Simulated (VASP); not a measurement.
# Quasi-harmonic expansion of SrO, part 2 of 6

Aim: the thermal expansion and heat capacity of SrO from phonons at several volumes. The start is a cell from a database of measured crystal structures.

VASP 6.6.1; PBEsol; plane waves and PAW (Sr_sv, O).

So far. Step 2 (Relaxation): Little changed from the start: no atom moved by 0.005 Å and no cell edge by 0.1 %. Step 3 (Second relaxation): Little changed from the start: no atom moved by 0.005 Å and no cell edge by 0.1 %.

The database entry behind the starting cell differs from later determinations by our own check (about 0.5 % short), so it need not match the best structure at ambient conditions.

### Step 4. Static energy at fixed volume, volume scale 1

Each volume needs its static energy, with shape and atoms relaxed at that volume.

Contents of INCAR:

```
SYSTEM = SrO
PREC = Accurate
ENCUT = 520
EDIFF = 1E-08
NELM = 100
ISMEAR = 0
SIGMA = 0.05
LREAL = .FALSE.
ALGO = Normal
GGA = PS
NBANDS = 14
LORBIT = 11
LWAVE = .FALSE.
LCHARG = .FALSE.
KPAR = 12
IBRION = 2
NSW = 30
ISIF = 4
EDIFFG = -0.002
```

Contents of POSCAR:

```
SrO
1.0
    0.0000000000      2.5669428358      2.5669428358
    2.5669428358      0.0000000000      2.5669428358
    2.5669428358      2.5669428358      0.0000000000
Sr O
1 1
Direct
    0.5000000000      0.5000000000      0.5000000000
    0.0000000000      0.0000000000      0.0000000000
```

Contents of KPOINTS:

```
Automatic mesh
0
Gamma
11 11 11
0 0 0
```

Potentials, in the order of the species: Sr_sv and O (PBE family, release 64).

The run is started by

```bash
$ mpirun -np 12 vasp_std
```

What it wrote:

```text
[... set-up lines as in an earlier step ...]
 entering main loop
       N       E                     dE             d eps       ncg     rms          rms(c)
[... 12 cycles as in an earlier step ...]
DAV:  14    -0.126397151225E+02    0.25937E-06   -0.89442E-08  1940   0.263E-03    0.113E-03
DAV:  15    -0.126397151400E+02   -0.17487E-07   -0.38479E-09  1150   0.519E-04    0.345E-04
DAV:  16    -0.126397151288E+02    0.11240E-07   -0.11259E-09   838   0.320E-04    0.790E-05
DAV:  17    -0.126397151315E+02   -0.27312E-08   -0.45148E-10   814   0.140E-04
   1 F= -.12639715E+02 E0= -.12639715E+02  d E =-.126397E+02
 curvature:   0.00 expect dE= 0.000E+00 dE for cont linesearch  0.000E+00
 trial: gam= 0.00000 g(F)=  0.326E-59 g(S)=  0.427E-33 ort = 0.000E+00 (trialstep = 0.100E+01)
 search vector abs. value=  0.100E-09
 reached required accuracy - stopping structural energy minimisation
```

The job ended after 3.8 s (12 MPI ranks of AMD EPYC 9R45, shared host; peak memory 1.9 GiB).

OUTCAR, selected parts (step 4):

```text
The static configuration has the point symmetry O_h .

 Found     56 irreducible k-points:

   NELECT =      16.0000    total number of electrons

 E-fermi :   1.7084

 k-point     1 :       0.0000    0.0000    0.0000
  band No.  band energies     occupation
    ...
      4     -12.3574      2.00000
      5     -12.3574      2.00000
      6       1.5110      2.00000
      7       1.5110      2.00000
      8       1.5110      2.00000
      9       5.3670      0.00000
     10       7.6826      0.00000
     11       7.6826      0.00000
     12       7.6826      0.00000
     13       9.8893      0.00000
    ...

 k-point     5 :       0.3636    0.0000    0.0000
  band No.  band energies     occupation
    ...
      4     -12.4277      2.00000
      5     -11.2942      2.00000
      6      -0.4310      2.00000
      7       0.5197      2.00000
      8       0.5197      2.00000
      9       7.7415      0.00000
     10       9.0273      0.00000
     11       9.7921      0.00000
     12       9.7921      0.00000
     13      12.5156      0.00000
    ...

  Total       -0.0000009     -0.0000009     -0.0000009     -0.0000000      0.0000000     -0.0000000
  in kB       -0.0000436     -0.0000436     -0.0000436     -0.0000000      0.0000000     -0.0000000
  external PRESSURE =      -0.0000436 kB  Pullay stress =       0.0000000 kB

  FREE ENERGIE OF THE ION-ELECTRON SYSTEM (eV)
  ---------------------------------------------------
  free  energy   TOTEN  =       -12.6397151315 eV

  energy  without entropy=      -12.6397151315  energy(sigma->0) =      -12.63971513

[... 16 parts as in an earlier step ...]
```

CONTCAR:

```
SrO
   1.00000000000000
     0.0000000000000000    2.5669428357999999    2.5669428357999999
     2.5669428357999999    0.0000000000000000    2.5669428357999999
     2.5669428357999999    2.5669428357999999    0.0000000000000000
  Sr              O
     1     1
Direct
     0.5000000000000000    0.5000000000000000    0.5000000000000000
     0.0000000000000000    0.0000000000000000    0.0000000000000000
```

Little changed from the start: no atom moved by 0.005 Å and no cell edge by 0.1 %.

This step gave:

| Property | Result |
| --- | --- |
| SCF cycles | 17 |
| pressure | -4.36e-6 GPa |

### Step 5. Force constants in the supercell, volume scale 1

System of this step: SrO. The cell holds 54 atoms: 27 Sr and 27 O. Its edges and angles: a = 10.891 Å, b = 10.891 Å, c = 10.891 Å, α = 60.0°, β = 60.0°, γ = 60.0°. It derives from SrO, repeated 3×3×3.

Small displacements in a supercell give the force constants. They are interpolated to a mesh of wave vectors without the zone centre, which gives the lowest and highest frequency on that mesh and the vibrational free energy at this volume.

Contents of INCAR:

```
SYSTEM = SrO
PREC = Accurate
ENCUT = 520
EDIFF = 1E-07
NELM = 100
ISMEAR = 0
SIGMA = 0.05
LREAL = .FALSE.
ALGO = Normal
GGA = PS
NBANDS = 264
LWAVE = .FALSE.
LCHARG = .FALSE.
KPAR = 4
IBRION = 6
NSW = 1
NFREE = 2
POTIM = 0.015
ISIF = 0
ADDGRID = .TRUE.
```

Contents of POSCAR:

```
SrO
1.0
    0.0000000000      7.7008285074      7.7008285074
    7.7008285074      0.0000000000      7.7008285074
    7.7008285074      7.7008285074      0.0000000000
Sr O
27 27
Direct
    0.1666666667      0.1666666667      0.1666666667
    0.1666666667      0.1666666667      0.5000000000
    0.1666666667      0.1666666667      0.8333333333
    0.1666666667      0.5000000000      0.1666666667
    0.1666666667      0.5000000000      0.5000000000
    0.1666666667      0.5000000000      0.8333333333
    0.1666666667      0.8333333333      0.1666666667
    0.1666666667      0.8333333333      0.5000000000
    0.1666666667      0.8333333333      0.8333333333
    0.5000000000      0.1666666667      0.1666666667
    0.5000000000      0.1666666667      0.5000000000
    0.5000000000      0.1666666667      0.8333333333
    0.5000000000      0.5000000000      0.1666666667
    0.5000000000      0.5000000000      0.5000000000
    0.5000000000      0.5000000000      0.8333333333
    0.5000000000      0.8333333333      0.1666666667
    0.5000000000      0.8333333333      0.5000000000
    0.5000000000      0.8333333333      0.8333333333
    0.8333333333      0.1666666667      0.1666666667
    0.8333333333      0.1666666667      0.5000000000
    0.8333333333      0.1666666667      0.8333333333
    0.8333333333      0.5000000000      0.1666666667
    0.8333333333      0.5000000000      0.5000000000
    0.8333333333      0.5000000000      0.8333333333
    0.8333333333      0.8333333333      0.1666666667
    0.8333333333      0.8333333333      0.5000000000
    0.8333333333      0.8333333333      0.8333333333
    0.0000000000      0.0000000000      0.0000000000
    0.0000000000      0.0000000000      0.3333333333
    0.0000000000      0.0000000000      0.6666666667
    0.0000000000      0.3333333333      0.0000000000
    0.0000000000      0.3333333333      0.3333333333
    0.0000000000      0.3333333333      0.6666666667
    0.0000000000      0.6666666667      0.0000000000
    0.0000000000      0.6666666667      0.3333333333
    0.0000000000      0.6666666667      0.6666666667
    0.3333333333      0.0000000000      0.0000000000
    0.3333333333      0.0000000000      0.3333333333
    0.3333333333      0.0000000000      0.6666666667
    0.3333333333      0.3333333333      0.0000000000
    0.3333333333      0.3333333333      0.3333333333
    0.3333333333      0.3333333333      0.6666666667
    0.3333333333      0.6666666667      0.0000000000
    0.3333333333      0.6666666667      0.3333333333
    0.3333333333      0.6666666667      0.6666666667
    0.6666666667      0.0000000000      0.0000000000
    0.6666666667      0.0000000000      0.3333333333
    0.6666666667      0.0000000000      0.6666666667
    0.6666666667      0.3333333333      0.0000000000
    0.6666666667      0.3333333333      0.3333333333
    0.6666666667      0.3333333333      0.6666666667
    0.6666666667      0.6666666667      0.0000000000
    0.6666666667      0.6666666667      0.3333333333
    0.6666666667      0.6666666667      0.6666666667
```

Contents of KPOINTS:

```
Automatic mesh
0
Gamma
2 2 2
0 0 0
```

The run is started by

```bash
$ mpirun -np 12 vasp_std
```

What it wrote:

```text
[banner, memory and clock lines left out]
running   12 mpi-ranks, on    1 nodes
 distrk:  each k-point on    3 cores,    4 groups
 distr:  one band on    1 cores,    3 groups

 POSCAR found type information on POSCAR SrO
 POSCAR found :  2 types and      54 ions
 [... a notice as in an earlier step ...]

|                                                                             |
|               ----> ADVICE to this user running VASP <----                  |
|                                                                             |
|     You have a (more or less) 'large supercell' and for larger cells it     |
|     might be more efficient to use real-space projection operators.         |
|     Therefore, try LREAL= Auto in the INCAR file.                           |
|     Mind: For very accurate calculation, you might also keep the            |
|     reciprocal projection scheme (i.e. LREAL=.FALSE.).                      |
|                                                                             |

 [... a notice as in an earlier step ...]

 LDA part: xc-table for (Slater+PW92), standard interpolation
 POSCAR, INCAR and KPOINTS ok, starting setup
 FFT: planning ... GRIDC
 FFT: planning ... GRID_SOFT
 FFT: planning ... GRID
 WAVECAR not read
 entering main loop
       N       E                     dE             d eps       ncg     rms          rms(c)
DAV:   1     0.315502016245E+04    0.31550E+04   -0.22544E+05  1584   0.158E+03
DAV:   2    -0.945372260082E+02   -0.32496E+04   -0.31139E+04  1908   0.382E+02
DAV:   3    -0.376235610371E+03   -0.28170E+03   -0.27982E+03  1971   0.101E+02
DAV:   4    -0.393664280994E+03   -0.17429E+02   -0.17382E+02  2340   0.206E+01
DAV:   5    -0.394596705739E+03   -0.93242E+00   -0.93211E+00  2157   0.424E+00    0.895E+01
DAV:   6    -0.343420953612E+03    0.51176E+02   -0.33592E+02  1893   0.283E+01    0.118E+02
DAV:   7    -0.344146587573E+03   -0.72563E+00   -0.26379E+01  1944   0.802E+00    0.922E+01
DAV:   8    -0.342760756552E+03    0.13858E+01   -0.30929E+01  1725   0.945E+00    0.326E+01
DAV:   9    -0.341304712808E+03    0.14560E+01   -0.58222E+00  1773   0.459E+00    0.123E+01
DAV:  10    -0.341360440940E+03   -0.55728E-01   -0.32717E-01  1935   0.975E-01    0.929E+00
DAV:  11    -0.341275856517E+03    0.84584E-01   -0.23671E-01  2115   0.920E-01    0.138E+00
DAV:  12    -0.341273793971E+03    0.20625E-02   -0.63686E-02  2106   0.371E-01    0.803E-01
DAV:  13    -0.341273842869E+03   -0.48898E-04   -0.20800E-03  2349   0.740E-02    0.307E-01
DAV:  14    -0.341273906701E+03   -0.63832E-04   -0.16076E-04  2070   0.213E-02    0.230E-01
DAV:  15    -0.341273895384E+03    0.11317E-04   -0.46202E-05  2097   0.138E-02    0.414E-02
DAV:  16    -0.341273893184E+03    0.22001E-05   -0.18683E-05  1980   0.737E-03    0.174E-02
DAV:  17    -0.341273892770E+03    0.41391E-06   -0.90980E-07  1797   0.163E-03    0.640E-03
DAV:  18    -0.341273892675E+03    0.94282E-07   -0.40408E-07  1323   0.117E-03
   1 F= -.34127389E+03 E0= -.34127389E+03  d E =-.107893E-21
 Found     2 degrees of freedom:
 Finite differences POTIM= 0.01500 DOF=   2
 bond charge predicted
       N       E                     dE             d eps       ncg     rms          rms(c)
DAV:   1    -0.341272468724E+03    0.14240E-02   -0.49610E-01  2343   0.120E+00    0.273E-01
DAV:   2    -0.341273025091E+03   -0.55637E-03   -0.10181E-02  2397   0.167E-01    0.187E-01
DAV:   3    -0.341273057492E+03   -0.32401E-04   -0.11422E-03  3234   0.426E-02    0.102E-01
DAV:   4    -0.341273055186E+03    0.23061E-05   -0.56226E-05  3018   0.179E-02    0.331E-02
DAV:   5    -0.341273056326E+03   -0.11398E-05   -0.14082E-05  2865   0.705E-03    0.758E-03
DAV:   6    -0.341273056637E+03   -0.31151E-06   -0.56628E-06  2631   0.416E-03    0.543E-03
DAV:   7    -0.341273056552E+03    0.85420E-07   -0.10360E-06  2496   0.225E-03    0.218E-03
DAV:   8    -0.341273056575E+03   -0.23399E-07   -0.16099E-07  1812   0.758E-04
   2 F= -.34127306E+03 E0= -.34127306E+03  d E =-.972796E-22
[...]
3 F= -.34127306E+03 E0= -.34127306E+03  d E =-.100452E-21
[...]
4 F= -.34127330E+03 E0= -.34127330E+03  d E =-.119120E-21
 Finite differences progress:
  Degree of freedom:   2/  2
  Displacement:        1/  2
  Total:               3/  4
 bond charge predicted
       N       E                     dE             d eps       ncg     rms          rms(c)
DAV:   1    -0.341269816569E+03    0.34795E-02   -0.47269E+00  2157   0.327E+00    0.565E-01
DAV:   2    -0.341274099164E+03   -0.42826E-02   -0.54627E-02  2433   0.324E-01    0.472E-01
DAV:   3    -0.341273634846E+03    0.46432E-03   -0.22009E-03  3117   0.845E-02    0.264E-01
DAV:   4    -0.341273265276E+03    0.36957E-03   -0.11407E-03  2649   0.988E-02    0.562E-02
DAV:   5    -0.341273299138E+03   -0.33863E-04   -0.40084E-04  2559   0.362E-02    0.355E-02
DAV:   6    -0.341273297753E+03    0.13849E-05   -0.31000E-05  2865   0.101E-02    0.218E-02
DAV:   7    -0.341273296014E+03    0.17395E-05   -0.69044E-06  2829   0.744E-03    0.602E-03
DAV:   8    -0.341273295952E+03    0.62137E-07   -0.26030E-06  2793   0.366E-03    0.342E-03
DAV:   9    -0.341273295953E+03   -0.17244E-08   -0.43887E-07  2073   0.138E-03
   5 F= -.34127330E+03 E0= -.34127330E+03  d E =-.894905E-22
 Finite differences progress:
  Degree of freedom:   2/  2
  Displacement:        2/  2
  Total:               4/  4
```

Run time: 15 min. Hardware: 12 MPI ranks; peak memory 17 GiB; 2.5 h of CPU time.

(Continued in part 3 of 6.)

[Lines on the potential files, build, host, timing and source positions are cut from VASP's logs without a mark.]

[Logs are printed without paths, hosts, clocks, repeated set-up lines and the standing remarks that a program may print on its own settings, such as how far it seeks lower states.]

[Hosts, paths, dates, database ids (printed as entryN), source tags and the programs' standing remarks are cut or masked in the printed files.]

[In band tables of VASP the shares of atoms and orbitals are scaled to a sum of 1 inside the atoms' spheres.]
